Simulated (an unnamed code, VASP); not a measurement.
# Mg3Sb2 (P-3m1) in two plane-wave programs

Aim: how closely do two programs agree when they are given the same cell, functional and k mesh? The cell is taken from a series of runs on this material, whose earlier steps may have relaxed, scaled, displaced or heated it; both programs get it as it stands.

Program: the unnamed code. Level of theory: plane waves, with VASP 6.6.1 beside it; LDA. Results are calculated unless marked as measured.

### 1. The starting structure

It takes space group P-3m1 (No. 164, trigonal). Conventional cell: a = 4.573 Å, b = 4.573 Å, c = 7.245 Å, α = 90.00°, β = 90.00°, γ = 120.00°. Nearest to Mg lie 6 Sb at 3.11 Å. Nearest to Mg lie 4 Sb at 2.82 to 2.94 Å. Nearest to Sb lie 7 Mg at 2.82 to 3.11 Å. Farther neighbours are not listed.

### 2. The unnamed code: relaxation of cell and atoms, LDA

The unnamed code runs on its default PAW (the set named soft_2) files.

The relaxed volume is the usual yardstick between codes: in a stiff, nearly cubic crystal its relative difference is about their pressure difference at one cell divided by the bulk modulus.

File input.yaml:

```yaml
crystal:
  lattice:
    - [4.5725169, 0.0, 0.0]
    - [-2.2862585, 3.9599158, 0.0]
    - [0.0, 0.0, 7.2447527]
  atoms:
    - { symbol: Mg, position: [0.0, 0.0, 0.0] }
    - { symbol: Mg, position: [0.33333333, 0.66666667, 0.36661552] }
    - { symbol: Mg, position: [0.66666667, 0.33333333, 0.63338448] }
    - { symbol: Sb, position: [0.33333333, 0.66666667, 0.77187397] }
    - { symbol: Sb, position: [0.66666667, 0.33333333, 0.22812603] }
basis:
  ecutwfc: 420
  xc_grid: 2
hamiltonian:
  xc: lda
kpoints:
  mp_grid: { grid: [10, 10, 6] }
scf:
  occupations: { method: fermi_dirac, width: 0.05 }
  max_iter: 150
output:
  forces: true
  stress: true
relax:
  f_tol: 0.01
  max_steps: 60
  cell: {}
checkpoint:
  write: "../lda.run"
  compress: false
  write_wavefunctions: false
  write_every: 100000
```

Run with:

```
dft run input.yaml --threads 1 --pin off --max-ram 2355MiB --backend cpu --events-out ev --progress --plain --runs-dir out
```

Numbers of over 12 decimals in the logs are rounded to 6 here.

Output:

```text
Engine: dft, x86_64-unknown-linux-gnu
Pseudopotentials: kind: paw
Pseudopotential: Mg, paw, valence charge 10, recommended cutoff 420 eV (normal), Mg.paw
Pseudopotential: Sb, paw, valence charge 15, recommended cutoff 420 eV (normal), Sb.paw
Functional definition: SPW92
  exchange = slater_x
  correlation = pw_c
Crystal: 5 atoms, lattice volume = 131.179 Å³
Basis set: ecut = 420 eV, 2599 PW (Γ), exchange–correlation on 64×64×100 points (8 copies of the dense FFT grid, shifted against one another)
Bands: 36, of which v1, the nominal top of the filled ones, is band 30 counted from 1 (29 counted from 0)
Symmetry: 12 space group operations
Space group: P-3m1 (ITA 164), of the structure as read, at distance tolerance 5.1e-5 Å
k-points: 72 of 600
Non-local potential: Mg, projectors of the file, l = 0: 3, l = 1: 2, l = 2: 1
Non-local potential: Sb, projectors of the file, l = 0: 2, l = 1: 2, l = 2: 2, l = 3: 2
PAW form: soft (Blöchl's): semilocal exchange-correlation on the pseudo side does not see the compensation charge
PAW frozen core: Mg, regenerated for the run's functional, and the local potential with it (the file was generated under x = pbe(κ = 0.804, μ = 0.219515), c = pbe(β = 0.066725))
PAW frozen core: Sb, regenerated for the run's functional, and the local potential with it (the file was generated under x = pbe(κ = 0.804, μ = 0.219515), c = pbe(β = 0.066725))
PAW one-centre angular grid: Mg, 110 points (default); XC on 64 Gauss nodes
PAW one-centre angular grid: Sb, 590 points (default); XC on 64 Gauss nodes
Initial density: superposition of atomic densities (neutral atoms: chi_scale 0, normalization atom), corrected by the library's trained network
Initial wavefunctions: pseudopotential atomic-orbital guess
Functional: x = slater, c = lda
SCF iter   1: F=—  HF=-18378.449779 eV  |F-HF|=—  |Δ(HF+E_count)|=         —  Δρ=6.87e-3  dr2=2.54e-2  ethr=1.77e-3  ⟨swp⟩=8.2  Hψ=11417  notcnv=0  defer=2
preconditioner: auto → Kerker (q_TF=auto, 2.395 Å⁻¹)  [metal: Δε(μ)=0.073 eV  Ē_g=7.163 eV  σ=0.050 eV  W_gap=0.32  n_scr=34 (ndim 8)  ℏωp=13.0 eV  f_vac=0.025  D(μ)=0.14/eV (n_scr^D=0)]
SCF iter   2: F=—  HF=-18378.436389 eV  |F-HF|=—  |Δ(HF+E_count)|=   1.34e-2  Δρ=3.18e-3  dr2=7.56e-3  ethr=4.23e-5  ⟨swp⟩=2.0  Hψ=5679  notcnv=0  defer=75
SCF iter   3: F=—  HF=-18378.434852 eV  |F-HF|=—  |Δ(HF+E_count)|=   1.54e-3  Δρ=8.67e-4  dr2=1.32e-3  ethr=1.26e-5  ⟨swp⟩=2.0  Hψ=4296  notcnv=0  defer=75
SCF iter   4: F=—  HF=-18378.434698 eV  |F-HF|=—  |Δ(HF+E_count)|=   1.55e-4  Δρ=1.73e-4  dr2=9.56e-5  ethr=2.20e-6  ⟨swp⟩=2.0  Hψ=2734  notcnv=0  defer=75
SCF iter   5: F=—  HF=-18378.434678 eV  |F-HF|=—  |Δ(HF+E_count)|=   1.92e-5  Δρ=6.11e-5  dr2=6.46e-6  ethr=1.59e-7  ⟨swp⟩=2.0  Hψ=3085  notcnv=0  defer=75
SCF iter   6: F=—  HF=-18378.434677 eV  |F-HF|=—  |Δ(HF+E_count)|=   1.53e-6  Δρ=1.97e-5  dr2=1.04e-6  ethr=1.08e-8  ⟨swp⟩=2.0  Hψ=3811  notcnv=0  defer=75
SCF iter   7: F=-18378.434677 eV  HF=-18378.434677 eV  |F-HF|=4.85e-8  |Δ(HF+E_count)|=   1.91e-7  Δρ=6.34e-6  dr2=8.18e-8  ethr=1.67e-10  ⟨swp⟩=3.7  Hψ=11068  notcnv=0
SCF 1 converged in 7 iterations: F = -18378.434677 eV  dr2 = 8.18e-8
  greatest PAW one-centre occupation: 1.000 electrons in one spin orbital (limit 2), on the Mg atom at site 2 (counted from 0), in its partial waves of l = 1
relax step   1: F+E_penalty+E_count = -18378.43467659 eV  Δ(F+E_penalty+E_count) = +0.000e0 eV  max|allowed force component| = 3.096e-2 eV/Å  Δτ_max = 0.0000 Å  P = -2.133 GPa  Ω = 131.179 Å³  (7 SCF iters, dr2 threshold 1.00e-7 eV, accepted)
[...]
relax step   2: F+E_penalty+E_count = -18378.47899608 eV  Δ(F+E_penalty+E_count) = -4.432e-2 eV  max|allowed force component| = 1.477e-2 eV/Å  Δτ_max = 0.0327 Å  P = +0.547 GPa  Ω = 123.274 Å³  energy of the carried Pulay correction = +8.493e-4 eV  (7 SCF iters, dr2 threshold 5.00e-7 eV, accepted)
[...]
relax step   3: F+E_penalty+E_count = -18378.48131814 eV  Δ(F+E_penalty+E_count) = -2.322e-3 eV  max|allowed force component| = 3.325e-3 eV/Å  Δτ_max = 0.0076 Å  P = -0.045 GPa  Ω = 124.824 Å³  energy of the carried Pulay correction = +6.786e-4 eV  (5 SCF iters, dr2 threshold 5.00e-7 eV, accepted)
[...]
relax step   4: F+E_penalty+E_count = -18378.48061760 eV  Δ(F+E_penalty+E_count) = +7.005e-4 eV  max|allowed force component| = 3.317e-3 eV/Å  Δτ_max = 0.0000 Å  P = -0.045 GPa  Ω = 124.824 Å³  stress off target by 4.62e-2 GPa  SCF on the basis re-selected at this cell (its energy is not comparable with the rows above)  (7 SCF iters)
basis re-selected at this cell: Δ(F+E_penalty+E_count) = +7.005e-4 eV, ΔP = +0.001 GPa vs the last step (what re-selecting the basis moved, of the pressure what is left beyond the Pulay correction that the steps carried, after the strain that the cell walked since its last selection, with what the two solves' SCF thresholds leave and, on support functions, any second-order correction that the steps lacked; it is no measure of the basis error at this ecutwfc). The dense FFT grid was sized anew with the basis: this SCF ran on 32×32×48 points, the steps before it on 32×32×50, so part of this shift can come from that change (see relax.cell in the input reference). [rest of the remark cut]
SCF converged after 7 iterations
Free energy (F): -18378.480618 eV
Harris-Foulkes:  -18378.480618 eV  (|F-HF|=1.09e-11)
Internal energy: -18378.479650 eV  (E = F + TS)
E sigma→0 (E₀):  -18378.480134 eV
Entropy (-TS):   -0.000967 eV (-0.193 meV/atom)
Fermi energy:    7.661376 eV
--- Per-component energies (eV) ---
  E_band       = -1407.779655
  E_kinetic    = 649.139235
  E_local      = -8183.952894  (includes V_loc(G=0)·N_el)
  E_nonlocal   = 1024.142771
  E_hartree    = 3247.988084
  E_xc         = -363.551690
  E_vxc        = -308.931353  (∫ρ·V_xc dr)
  E_paw        = -9670.962175  (= ΣΔE_a)
  E_vpaw       = -1084.153577  (= ΣTr[D̂ρ^β])
  E_aug_tail   = -0.000001  (compensation charges beyond the density's cutoff)
  E_ewald      = -5082.852066
  E_core_change = 1.569085  (= ΣΔE_core)
  E_smearing   = -0.000967  (= −TS)
  E_closure    = 0.000000  (closes the sum)
  Σ components = -18378.480618   (vs F -18378.480618, Δ=0.00e0)
--- Forces (eV/Å), atoms counted from 1 ---
  atom   1  Mg    -0.00000000     0.00000000     0.00000000
  atom   2  Mg    -0.00000000    -0.00000000    -0.00091401
  atom   3  Mg     0.00000000     0.00000000     0.00091401
  atom   4  Sb     0.00000000     0.00000000     0.00331673
  atom   5  Sb    -0.00000000    -0.00000000    -0.00331673
  max |Σ_I F_I| component: 9.25e-18 eV/Å
--- Stress (GPa, compression-positive) ---
       -0.043861       0.000000       0.000000
        0.000000      -0.043861      -0.000000
       -0.000000      -0.000000      -0.046185
  P = ⅓ Tr σ = -0.0446 GPa (-0.446 kbar)
--- Relaxed structure (3 steps of the walk, 3 accepted, 1 SCFs on fresh bases) ---
  F+E_penalty+E_count = -18378.48061760 eV   max|allowed force component| = 3.317e-3 eV/Å   (the final SCF, on the basis selected at the relaxed cell)
  cell:  # Å, volume = 124.8239 Å³
    - [4.500580, 2.841335884875153e-8, -1.9647297842574233e-17]
    - [-2.250290, 3.897617, 4.9118244516918406e-18]
    - [-3.1129423214780296e-17, -8.986290665668618e-18, 7.115906]
  atoms:
    - { symbol: Mg, position: [0, 0, 0.0] }
    - { symbol: Mg, position: [0.333333, 0.666667, 0.367634] }
    - { symbol: Mg, position: [0.666667, 0.333333, 0.632366] }
    - { symbol: Sb, position: [0.333333, 0.666667, 0.775330] }
    - { symbol: Sb, position: [0.666667, 0.333333, 0.224670] }
```

The job ended after 20 s (1 thread of AMD EPYC 9R45 (Zen 5), shared host; peak memory 0.56 GiB).

### 3. VASP: relaxation of cell and atoms, LDA

The same cell, functional (in two slightly different forms), mesh and smearing now go to VASP, with its own data sets.

Lines of VASP's logs that name or quote its potential files are left out.

File INCAR:

```
SYSTEM = Mg3Sb2
PREC     = Accurate       ! precision mode
ENCUT    = 600            ! plane-wave cutoff, eV
EDIFF    = 1E-6           ! SCF threshold, eV
ISMEAR   = -1             ! smearing method
SIGMA    = 0.05           ! smearing width, eV
LREAL    = .False.        ! projectors in reciprocal space
LASPH    = .True.         ! aspherical terms in the spheres
NELM     = 60             ! most SCF steps
ALGO     = Normal         ! electronic algorithm
ISIF     = 3              ! what is computed and relaxed
LWAVE    = .False.        ! write WAVECAR
LCHARG   = .False.        ! write CHGCAR
GGA      = CA             ! functional
IBRION   = 2              ! ionic algorithm
NSW      = 80             ! ionic steps
EDIFFG   = -0.01          ! ionic threshold
```

File POSCAR:

```
Mg3Sb2
1.0
    4.5725169000      0.0000000000      0.0000000000
   -2.2862585000      3.9599158000      0.0000000000
    0.0000000000      0.0000000000      7.2447527000
Mg Sb
3 2
Direct
    0.0000000000      0.0000000000      0.0000000000
    0.3333333300      0.6666666700      0.3666155200
    0.6666666700      0.3333333300      0.6333844800
    0.3333333300      0.6666666700      0.7718739700
    0.6666666700      0.3333333300      0.2281260300
```

File KPOINTS:

```
Automatic mesh
0
Gamma
  10 10 6
  0 0 0
```

PAW data sets: Mg and Sb (LDA family, release 64).

Run with:

```
mpirun -np 1 vasp_std > vasp.out
```

Output:

```text
[banner, memory and clock lines left out]
POSCAR found type information on POSCAR MgSb
 POSCAR found :  2 types and       5 ions
 LDA part: xc-table for (Slater(with rela. corr.)+CA(PZ))
 , standard interpolation
 POSCAR, INCAR and KPOINTS ok, starting setup
 FFT: planning ... GRIDC
 FFT: planning ... GRID_SOFT
 FFT: planning ... GRID
 WAVECAR not read
 entering main loop
N       E                     dE             d eps       ncg     rms          rms(c)
DAV:   1     0.561403870426E+02    0.56140E+02   -0.56701E+03  1728   0.113E+03
DAV:   2    -0.124243835682E+02   -0.68565E+02   -0.63892E+02  2108   0.149E+02
DAV:   3    -0.176606675047E+02   -0.52363E+01   -0.49672E+01  2276   0.428E+01
DAV:   4    -0.177687112502E+02   -0.10804E+00   -0.10791E+00  2040   0.639E+00
DAV:   5    -0.177702259353E+02   -0.15147E-02   -0.15145E-02  2176   0.978E-01    0.457E+00
DAV:   6    -0.171791493878E+02    0.59108E+00   -0.82714E-01  1840   0.412E+00    0.269E+00
DAV:   7    -0.170536674580E+02    0.12548E+00   -0.47376E-01  2072   0.320E+00    0.102E+00
DAV:   8    -0.170480607002E+02    0.56068E-02   -0.26436E-02  1952   0.984E-01    0.607E-02
DAV:   9    -0.170479119174E+02    0.14878E-03   -0.98207E-04  2144   0.209E-01    0.273E-02
DAV:  10    -0.170479169111E+02   -0.49937E-05   -0.52725E-05  2016   0.497E-02    0.142E-02
DAV:  11    -0.170479181593E+02   -0.12482E-05   -0.82353E-06  2032   0.174E-02    0.723E-03
DAV:  12    -0.170479176576E+02    0.50171E-06   -0.11385E-06  1228   0.696E-03
   1 F= -.17047918E+02 E0= -.17047290E+02  d E =-.170479E+02
[...]
2 F= -.17090560E+02 E0= -.17090103E+02  d E =-.426422E-01
[...]
3 F= -.17090845E+02 E0= -.17090377E+02  d E =-.429272E-01
[...]
4 F= -.17092988E+02 E0= -.17092493E+02  d E =-.214282E-02
[...]
5 F= -.17095268E+02 E0= -.17094698E+02  d E =-.442316E-02
[...]
6 F= -.17095267E+02 E0= -.17094699E+02  d E =-.442229E-02
[...]
7 F= -.17095314E+02 E0= -.17094747E+02  d E =-.465896E-04
       N       E                     dE             d eps       ncg     rms          rms(c)
DAV:   1    -0.170953273257E+02   -0.13476E-04   -0.20675E-04  1748   0.904E-02    0.837E-03
DAV:   2    -0.170953238262E+02    0.34995E-05   -0.86746E-06  2056   0.192E-02    0.519E-03
DAV:   3    -0.170953227379E+02    0.10883E-05   -0.38524E-06  1776   0.923E-03    0.119E-03
DAV:   4    -0.170953227005E+02    0.37363E-07   -0.10235E-07   876   0.241E-03
   8 F= -.17095323E+02 E0= -.17094757E+02  d E =-.555290E-04
[... lines that VASP prints between these steps are left out, but for these:]
 ZBRENT: interpolating
 ZBRENT: accuracy reached
 reached required accuracy - stopping structural energy minimisation
```

Hardware: 1 MPI rank of an x86-64 processor (model not recorded), shared host.

Parts of OUTCAR (step 3):

```text
 ion  position               nearest neighbor table
   1  0.000  0.000  0.000-   4 3.11   5 3.11   5 3.11   4 3.11   5 3.11   4 3.11
   2  0.333  0.667  0.367-   5 2.82   5 2.82   5 2.82   4 2.94   3 3.27   3 3.27   3 3.27
   3  0.667  0.333  0.633-   4 2.82   4 2.82   4 2.82   5 2.94   2 3.27   2 3.27   2 3.27
   4  0.333  0.667  0.772-   3 2.82   3 2.82   3 2.82   2 2.94   1 3.11   1 3.11   1 3.11
   5  0.667  0.333  0.228-   2 2.82   2 2.82   2 2.82   3 2.94   1 3.11   1 3.11   1 3.11

----------------------------------------------------------------------------------------

  volume of cell :     131.1792

  direct lattice vectors                    reciprocal lattice vectors
     4.572516900  0.000000000  0.000000000     0.218697934  0.126265314  0.000000000
    -2.286258500  3.959915800  0.000000000     0.000000000  0.252530622  0.000000000
     0.000000000  0.000000000  7.244752700     0.000000000  0.000000000  0.138030937

 Following reciprocal coordinates:
            Coordinates               Weight
  0.000000  0.000000  0.000000      1.000000
  0.100000 -0.000000  0.000000      6.000000
  0.200000 -0.000000  0.000000      6.000000
  0.300000  0.000000  0.000000      6.000000
  0.400000  0.000000  0.000000      6.000000
  0.500000  0.000000  0.000000      3.000000
  0.100000  0.100000  0.000000      6.000000
  0.200000  0.100000  0.000000     12.000000
  0.300000  0.100000  0.000000     12.000000
  0.400000  0.100000  0.000000     12.000000
  0.200000  0.200000  0.000000      6.000000
  0.300000  0.200000  0.000000     12.000000
  0.400000  0.200000  0.000000      6.000000
  0.300000  0.300000  0.000000      6.000000
  0.000000  0.000000  0.166667      2.000000
  0.100000 -0.000000  0.166667      6.000000
[...]
10       6.6505      0.00000
     11       7.4455      0.00000
     12       8.1358      0.00000

 k-point    10 :       0.4000    0.1000    0.0000
  band No.  band energies     occupation
      1      -4.7014      2.00000
      2      -4.1924      2.00000
      3      -0.0325      2.00000
      4       0.9098      2.00000
      5       1.2682      2.00000
      6       1.9431      2.00000
      7       2.5813      2.00000
      8       3.3917      2.00000
      9       5.5361      0.00000
     10       6.4006      0.00000
     11       7.3392      0.00000
     12       8.1602      0.00000

 k-point    11 :       0.2000    0.2000    0.0000
  band No.  band energies     occupation
      1      -5.0738      2.00000
      2      -4.1688      2.00000
      3       0.5722      2.00000
      4       0.9332      2.00000
      5       0.9905      2.00000
      6       2.2816      2.00000
      7       3.1359      2.00000
      8       3.4496      2.00000
      9       5.9710      0.00000
     10       7.4617      0.00000
     11       7.5511      0.00000
     12       8.3618      0.00000

 k-point    12 :       0.3000    0.2000    0.0000
  band No.  band energies     occupation
      1      -4.7352      2.00000
      2      -4.1585      2.00000
      3       0.2764      2.00000
      4       0.8545      2.00000
      5       1.2025      2.00000
      6       1.6567      2.00000
      7       2.7385      2.00000
      8       2.8302      2.00000
      9       5.4661      0.00000
     10       7.2373      0.00000
     11       8.3373      0.00000
     12       8.7405      0.00000

 [... further k-points ...]

------------------------ aborting loop because EDIFF is reached ----------------------------------------

  FORCE on cell =-STRESS in cart. coord.  units (eV):
  Direction    XX          YY          ZZ          XY          YZ          ZX
  --------------------------------------------------------------------------------------
  augment   -35.09783   -35.09783   -34.64040    -0.00000    -0.00000     0.00000
  -------------------------------------------------------------------------------------
  Total       -0.0409667     -0.0409667     -0.0142183      0.0000000      0.0000000     -0.0000000
  in kB       -0.5260254     -0.5260254     -0.1825674      0.0000000      0.0000000     -0.0000000
  external PRESSURE =      -0.4115394 kB  Pullay stress =       0.0000000 kB

 VOLUME and BASIS-vectors are now :
 -----------------------------------------------------------------------------
  energy-cutoff  :      600.00
  volume of cell :      124.78
      direct lattice vectors                 reciprocal lattice vectors
     4.501543308  0.000000001  0.000000000     0.222146036  0.128256076  0.000000000
    -2.250771703  3.898450866 -0.000000000    -0.000000000  0.256512147 -0.000000000
    -0.000000000  0.000000000  7.110197557    -0.000000000  0.000000000  0.140643068

 POSITION                                       TOTAL-FORCE (eV/Angst)
 -----------------------------------------------------------------------------------
      0.00000      0.00000      0.00000        -0.000000      0.000000      0.000000
     -0.00000      2.59897      2.61272        -0.000000      0.000000      0.008587
      2.25077      1.29948      4.49748         0.000000     -0.000000     -0.008587
     -0.00000      2.59897      5.51682        -0.000000      0.000000      0.000517
      2.25077      1.29948      1.59338         0.000000     -0.000000     -0.000517
 -----------------------------------------------------------------------------------
    total drift:                                0.000000     -0.000000     -0.000000

  FREE ENERGIE OF THE ION-ELECTRON SYSTEM (eV)
  ---------------------------------------------------
  free  energy   TOTEN  =       -17.0953227005 eV

  energy  without entropy=      -17.0941905837  energy(sigma->0) =      -17.09475664

 reached required accuracy - stopping structural energy minimisation

[... 12 further parts left out ...]
```

CONTCAR:

```
Mg3Sb2
   1.00000000000000
     4.5015433084864256    0.0000000009004517    0.0000000000000000
    -2.2507717026873104    3.8984508660505153   -0.0000000000000000
    -0.0000000000000000    0.0000000000000000    7.1101975566796636
  Mg              Sb
     3     2
Direct
     0.0000000000000000    0.0000000000000000    0.0000000000000000
     0.3333333300000021    0.6666666699999979    0.3674607778856210
     0.6666666699999979    0.3333333300000021    0.6325392221143790
     0.3333333300000021    0.6666666699999979    0.7759028243529980
     0.6666666699999979    0.3333333300000021    0.2240971756470021
```

The gap is under twice the smearing width, so the edge states are partly filled and the run can't tell a small gap from a semimetal.

### 4. Differences

Known differences besides the potentials themselves: the two LDA forms differ slightly; the data sets hold 60 valence electrons in the unnamed code (on its default PAW (the set named soft_2) files) and 16 in VASP; the cutoff is 420 eV in the unnamed code and 600 eV in VASP; VASP's log shows a relativistic correction to its local exchange, the unnamed code's none; the unnamed code adds a Pulay correction to the stress that steers its cell, VASP none. Total energies have different zeros and are not compared.

Both answers:

| quantity | unnamed code | VASP | difference |
| --- | --- | --- | --- |
| volume (Å³) | 124.82 | 124.78 | +0.04 % |
| edge a after relaxation, in the typed setting (Å) | 4.501 | 4.502 | -0.02 % |
| edge c after relaxation, in the typed setting (Å) | 7.116 | 7.110 | +0.08 % |

### 5. Outcome

```
difference in edge c after relaxation, in the typed setting (relaxation of cell and atoms, LDA) : 0.080 %
```

In words: The difference in edge c after relaxation, in the typed setting is 0.080 % (relaxation of cell and atoms, LDA), within the 1.2 % picked in this series as the mark of a large difference, as far as the stopping tolerances let one tell. The data sets hold unlike numbers of valence electrons (60 in the unnamed code and 16 in VASP), so part of the differences may come from the potentials. Such differences can come from data sets, numerical settings and the points named under the comparisons, not from the functional's error against experiment.

[Lines on the potential files, build, host, timing and source positions are cut from VASP's logs without a mark.]

[Logs are printed without paths, hosts, clocks, repeated set-up lines and the standing remarks that a program may print on its own settings, such as how far it seeks lower states.]

[Hosts, paths, dates, database ids (printed as entryN), source tags and the programs' standing remarks are cut or masked in the printed files.]

[VASP runs that did not converge can be left out without a line of their own.]
